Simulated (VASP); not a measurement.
# BePd (Pm-3m) in VASP: single point with r2SCAN

Aim: the single point of BePd with r2SCAN.

All numbers are computed with VASP 6.6.1; they aren't measurements. Logs are shortened: lines on timing, memory, paths and dates and some standing lists are left out, and cuts for length are marked.

## 1. The cell of the first run

The structure is cubic, space group Pm-3m (No. 221). The conventional cell has a = 2.820 Å, b = 2.820 Å, c = 2.820 Å, α = 90.00°, β = 90.00°, γ = 90.00°. Be (site symmetry m-3m) has 8 Pd at 2.44 Å and 6 Be at 2.82 Å within 3.2 Å. Pd (site symmetry m-3m) has 8 Be at 2.44 Å and 6 Pd at 2.82 Å within 3.2 Å.

## 2. Single point, r2SCAN

The input, POSCAR:

```
BePd
1.0
    2.8204750000      0.0000000000      0.0000000000
    0.0000000000      2.8204750000      0.0000000000
    0.0000000000      0.0000000000      2.8204750000
Be Pd
1 1
Direct
    0.0000000000      0.0000000000      0.0000000000
    0.5000000000      0.5000000000      0.5000000000
```

The input, INCAR.step1:

```
SYSTEM = BePd
PREC = Accurate ; ENCUT = 520
ISMEAR = 0 ; SIGMA = 0.1519
LREAL = .False. ; LASPH = .True.
NELM = 60 ; NBANDS = 13
GGA = PE ; ALGO = Normal
EDIFF = 1E-4 ; LWAVE = .True.
LCHARG = .False.
```

The input, INCAR.step2:

```
SYSTEM = BePd
PREC = Accurate ; ENCUT = 520
EDIFF = 1E-7 ; ISMEAR = 0
SIGMA = 0.1519 ; LREAL = .False.
LASPH = .True. ; NELM = 60
ALGO = Normal ; ISIF = 2
LWAVE = .False. ; LCHARG = .False.
METAGGA = R2SCAN ; LMIXTAU = .True.
NBANDS = 13 ; ISTART = 1
```

The input, KPOINTS:

```
regular mesh
0
Gamma
  12 12 12
  0 0 0
```

Potentials or basis: VASP PAW PBE potentials, release 64 (Be, Pd).

Launch:

```console
cat potpaw_PBE.64/Be/POTCAR potpaw_PBE.64/Pd/POTCAR > POTCAR
cp INCAR.step1 INCAR
mpirun -np 1 vasp_std > vasp.out
cp INCAR.step2 INCAR
mpirun -np 1 vasp_std > vasp.out
```

OUTCAR:

```text
SYSTEM = BePd
   PREC = Accurate
   ENCUT = 520
   EDIFF = 1E-7
   ISMEAR = 0
   LREAL = .False.
   LASPH = .True.
   NELM = 60
   ISIF = 2
   METAGGA = R2SCAN
   ISTART = 1

 ion  position               nearest neighbor table
   1  0.000  0.000  0.000-   2 2.44   2 2.44   2 2.44   2 2.44   2 2.44   2 2.44   2 2.44   2 2.44

   2  0.500  0.500  0.500-   1 2.44   1 2.44   1 2.44   1 2.44   1 2.44   1 2.44   1 2.44   1 2.44

  LATTYP: Found a simple cubic cell.
 ALAT       =     2.8204750000

  Lattice vectors:

 A1 = (   2.8204750000,   0.0000000000,   0.0000000000)
 A2 = (   0.0000000000,   2.8204750000,   0.0000000000)
 A3 = (   0.0000000000,   0.0000000000,   2.8204750000)

Analysis of symmetry for initial positions (statically):
=====================================================================
 Subroutine PRICEL returns:
 Original cell was already a primitive cell.

 Routine SETGRP: Setting up the symmetry group for a
 simple cubic supercell.

 Subroutine GETGRP returns: Found 48 space group operations
 (whereof 48 operations were pure point group operations)
 out of a pool of 48 trial point group operations.

The static configuration has the point symmetry O_h .

Analysis of symmetry for dynamics (positions and initial velocities):
=====================================================================
 Subroutine PRICEL returns:
 Original cell was already a primitive cell.

 Routine SETGRP: Setting up the symmetry group for a
 simple cubic supercell.

 Subroutine GETGRP returns: Found 48 space group operations
 (whereof 48 operations were pure point group operations)
 out of a pool of 48 trial point group operations.

The dynamic configuration has the point symmetry O_h .

 Subroutine INISYM returns: Found 48 space group operations
 (whereof 48 operations are pure point group operations),
 and found     1 'primitive' translations

----------------------------------------------------------------------------------------

                                     Primitive cell

  volume of cell :      22.4371

  direct lattice vectors                    reciprocal lattice vectors
     2.820475000  0.000000000  0.000000000     0.354550209  0.000000000  0.000000000
     0.000000000  2.820475000  0.000000000     0.000000000  0.354550209  0.000000000
     0.000000000  0.000000000  2.820475000     0.000000000  0.000000000  0.354550209

  length of vectors
     2.820475000  2.820475000  2.820475000     0.354550209  0.354550209  0.354550209

  position of ions in fractional coordinates (direct lattice)
     0.000000000  0.000000000  0.000000000
     0.500000000  0.500000000  0.500000000

  ion indices of the primitive-cell ions
   primitive index   ion index
                 1           1
                 2           2

----------------------------------------------------------------------------------------

 KPOINTS: regular mesh

Automatic generation of k-mesh.
 Grid dimensions read from file:
 generate k-points for:   12   12   12

 Generating k-lattice:

  Cartesian coordinates                     Fractional coordinates (reciprocal lattice)
     0.029545851  0.000000000  0.000000000     0.083333333  0.000000000  0.000000000
     0.000000000  0.029545851  0.000000000     0.000000000  0.083333333  0.000000000
     0.000000000  0.000000000  0.029545851     0.000000000  0.000000000  0.083333333

  Length of vectors
     0.029545851  0.029545851  0.029545851

  Shift w.r.t. Gamma in fractional coordinates (k-lattice)
     0.000000000  0.000000000  0.000000000

 Subroutine IBZKPT returns following result:
 ===========================================

 Found     84 irreducible k-points:

 Following reciprocal coordinates:
            Coordinates               Weight
  0.000000  0.000000  0.000000      1.000000
  0.083333  0.000000  0.000000      6.000000
  0.166667  0.000000  0.000000      6.000000
  0.250000  0.000000  0.000000      6.000000
  0.333333  0.000000  0.000000      6.000000
  0.416667  0.000000  0.000000      6.000000
[... 16 lines left out ...]
  0.333333  0.333333  0.000000     12.000000
  0.416667  0.333333  0.000000     24.000000
 [... further k-points ...]
   k-points           NKPTS =     84   k-points in BZ     NKDIM =     84   number of bands    NBANDS=     13
   number of dos      NEDOS =    301   number of ions     NIONS =      2
   total plane-waves  NPLWV =  13824
   dimension x,y,z NGX =    24 NGY =   24 NGZ =   24
   dimension x,y,z NGXF=    48 NGYF=   48 NGZF=   48
   ions per type =               1   1
   NGX,Y,Z   is equivalent  to a cutoff of  14.15, 14.15, 14.15 a.u.
   NGXF,Y,Z  is equivalent  to a cutoff of  28.29, 28.29, 28.29 a.u.
 SYSTEM =  BePd
   PREC   = accura    normal or accurate (medium, high low for compatibility)
   ISTART =      1    job   : 0-new  1-cont  2-samecut
   ICHARG =      0    charge: 1-file 2-atom 10-const
   ISPIN  =      1    spin polarized calculation?
   LNONCOLLINEAR =      F non collinear calculations
   LSORBIT =      F    spin-orbit coupling
   LASPH  =      T    aspherical Exc in radial PAW
   ENCUT  =  520.0 eV  38.22 Ry    6.18 a.u.   5.24  5.24  5.24*2*pi/ulx,y,z
   NELM   =     60;   NELMIN=  2; NELMDL=  0     # of ELM steps
   EDIFF  = 0.1E-06   stopping-criterion for ELM
   LREAL  =      F    real-space projection
   EDIFFG = 0.1E-05   stopping-criterion for IOM
   NSW    =      0    number of steps for IOM
   IBRION =     -1    ionic relax: 0-MD 1-quasi-New 2-CG
   NFREE  =      0    steps in history (QN), initial steepest desc. (CG)
   ISIF   =      2    stress and relaxation
   ISYM   =      2    0-nonsym 1-usesym 2-fastsym
   POTIM  = 0.5000    time-step for ionic-motion
   TEBEG  =    0.0;   TEEND  =   0.0 temperature during run
   PSTRESS=    0.0 pullay stress
   NELECT =      12.0000    total number of electrons
   NUPDOWN=      -1.0000    fix difference up-down
   EMIN   =  10.00;   EMAX   =-10.00  energy-range for DOS
   EFERMI =   0.00;   METHOD = LEGACY
   ISMEAR =     0;   SIGMA  =   0.15  broadening in eV -4-tet -1-fermi 0-gaus
   EFERMI_NEDOS =   21; number of points for ismear=-14 and -15
   IALGO  =     38    algorithm
   IMIX   =      4    mixing-type and parameters
     AMIX     =   0.40;   BMIX     =  1.00
     AMIX_MAG =   1.60;   BMIX_MAG =  1.00
  volume/ion in A,a.u.               =      11.22        75.71
  Fermi-wavevector in a.u.,A,eV,Ry     =   1.328861  2.511184 24.026152  1.765872
  Thomas-Fermi vector in A             =   2.458067
   LORBIT       =      0    0 simple, 1 ext, 2 COOP (PROOUT), +10 PAW based schemes
   METAGGA = R2SCAN    functional components
   LHFCALC =     F    Hartree Fock is set to
   AEXX    =    0.0000 exact exchange contribution
   IVDW    =     0    specifies the selected vdW correction
   LEPSILON=     F    determine dielectric tensor
   LRPA    =     F    only Hartree local field effects (RPA)
 non-spin polarized calculation
 Gauss-broadening in eV      SIGMA  =   0.15
  energy-cutoff  :      520.00
  volume of cell :       22.44
 maximum number of plane-waves:       624
 NGX is ok and might be reduce to    24
   NGX = 11   NGY = 11   NGZ = 11

 number of electron      12.0000001 magnetization

 Free energy of the ion-electron system (eV)
  ---------------------------------------------------
  ext. energy  EPLUGINS =         0.00000000
  ---------------------------------------------------
  free energy    TOTEN  =       -28.46119362 eV

  energy without entropy =      -28.45071304  energy(sigma->0) =      -28.45595333

 E-fermi :   9.7259     XC(G=0): -13.4081

 val. band max:        9.7110026811   @ k =   0.4167   0.4167   0.0833
 cond. band min:       9.7518785659   @ k =   0.5000   0.5000   0.1667
 fundamental gap:      0.0408758848
 Fermi energy:         9.7259498800

 k-point     1 :       0.0000    0.0000    0.0000
  band No.  band energies     occupation
      1      -0.4764      2.00000
      2       3.9437      2.00000
      3       3.9437      2.00000
      4       7.2600      2.00000
      5       7.2600      2.00000
      6       7.2600      2.00000
      7      15.5846      0.00000
      8      15.5846      0.00000
      9      15.5846      0.00000
     10      24.4188      0.00000
     11      24.4188      0.00000
     12      27.5736      0.00000
     13      30.7155      0.00000

 k-point     2 :       0.0833    0.0000    0.0000
  band No.  band energies     occupation
      1      -0.3354      2.00000
      2       3.9763      2.00000
      3       4.0134      2.00000
      4       7.1265      2.00000
      5       7.1265      2.00000
      6       7.2697      2.00000
      7      15.0067      0.00000
      8      15.8482      0.00000
      9      15.8482      0.00000
     10      24.2025      0.00000
     11      24.9672      0.00000
     12      27.6923      0.00000
     13      30.7173      0.00000

 k-point     3 :       0.1667    0.0000    0.0000
  band No.  band energies     occupation
      1       0.0708      2.00000
      2       4.0667      2.00000
      3       4.2041      2.00000
      4       6.7893      2.00000
      5       6.7893      2.00000
      6       7.2963      2.00000
      7      13.6886      0.00000
      8      16.5760      0.00000
      9      16.5760      0.00000
     10      23.6330      0.00000
     11      25.8223      0.00000
     12      28.3134      0.00000
     13      30.7308      0.00000

 k-point     4 :       0.2500    0.0000    0.0000
  band No.  band energies     occupation
      1       0.6910      2.00000
      2       4.1941      2.00000
      3       4.4567      2.00000
      4       6.3797      2.00000
      5       6.3797      2.00000
      6       7.3329      2.00000
      7      12.2072      0.00000
      8      17.6336      0.00000
      9      17.6336      0.00000
     10      22.9001      0.00000
     11      26.1114      0.00000
     12      29.1144      0.00000
     13      29.8070      0.00000

 k-point     5 :       0.3333    0.0000    0.0000
  band No.  band energies     occupation
      1       1.4306      2.00000
      2       4.3259      2.00000
      3       4.6658      2.00000
      4       6.0136      2.00000
      5       6.0136      2.00000
      6       7.3698      2.00000
      7      10.9035      0.00000
      8      18.8782      0.00000
      9      18.8782      0.00000
     10      22.2108      0.00000
     11      26.1682      0.00000
     12      27.6656      0.00000
     13      27.6656      0.00000
[... 257 lines left out ...]
 k-point    22 :       0.5000    0.2500    0.0000
  band No.  band energies     occupation
      1       3.2838      2.00000
      2       3.6546      2.00000
      3       5.2853      2.00000
      4       5.9384      2.00000
      5       6.7749      2.00000
      6       7.0615      2.00000
      7       9.5532      1.89227
      8      17.2732      0.00000
      9      18.9311      0.00000
     10      20.0474      0.00000
     11      25.2720      0.00000
     12      27.8372      0.00000
     13      28.7134      0.00000

 k-point    23 :       0.3333    0.3333    0.0000
  band No.  band energies     occupation
      1       2.7444      2.00000
      2       4.0763      2.00000
      3       5.8675      2.00000
      4       6.1479      2.00000
      5       6.2647      2.00000
      6       6.4665      2.00000
      7      10.7688      0.00000
      8      15.5598      0.00000
      9      19.3969      0.00000
     10      19.6017      0.00000
     11      26.1269      0.00000
     12      28.1494      0.00000
     13      29.2918      0.00000

 k-point    24 :       0.4167    0.3333    0.0000
  band No.  band energies     occupation
      1       2.8663      2.00000
      2       4.1596      2.00000
      3       6.0246      2.00000
      4       6.1408      2.00000
      5       6.4653      2.00000
      6       6.8986      2.00000
      7       9.9135      0.08079
      8      15.9492      0.00000
      9      18.0327      0.00000
     10      19.6759      0.00000
     11      26.0404      0.00000
     12      27.6958      0.00000
     13      29.6155      0.00000

 [... further k-points ...]
[... 5 lines left out ...]
  --------------------------------------------------------------------------------------
  -------------------------------------------------------------------------------------
  Total       -0.1374717     -0.1374717     -0.1374717     -0.0000000     -0.0000000     -0.0000000
  in kB       -9.8165091     -9.8165091     -9.8165091     -0.0000000     -0.0000000     -0.0000000
  external PRESSURE =      -9.8165091 kB  Pullay stress =       0.0000000 kB

 VOLUME and BASIS-vectors are now :
 -----------------------------------------------------------------------------
  energy-cutoff  :      520.00
  volume of cell :       22.44
      direct lattice vectors                 reciprocal lattice vectors
     2.820475000  0.000000000  0.000000000     0.354550209  0.000000000  0.000000000
     0.000000000  2.820475000  0.000000000     0.000000000  0.354550209  0.000000000
     0.000000000  0.000000000  2.820475000     0.000000000  0.000000000  0.354550209

 POSITION                                       TOTAL-FORCE (eV/Angst)
 -----------------------------------------------------------------------------------
      0.00000      0.00000      0.00000         0.000000      0.000000      0.000000
      1.41024      1.41024      1.41024         0.000000      0.000000      0.000000
 -----------------------------------------------------------------------------------
    total drift:                                0.000000     -0.000000     -0.000000

  FREE ENERGIE OF THE ION-ELECTRON SYSTEM (eV)
  ---------------------------------------------------
  free  energy   TOTEN  =       -28.4611936203 eV

  energy  without entropy=      -28.4507130399  energy(sigma->0) =      -28.45595333
```

Wall time 2.1 min (1 thread of Intel Xeon 8259CL, shared host); peak memory 0.16 GiB.

Results:

```
Free energy            : -28.4612 eV
Pressure               : -1.0 GPa
Band gap on the k mesh : zero (bands 6 and 7 overlap by 6.46 eV)
```

Caveat: the PAW data sets were made with another functional, which shifts forces and pressure a little.
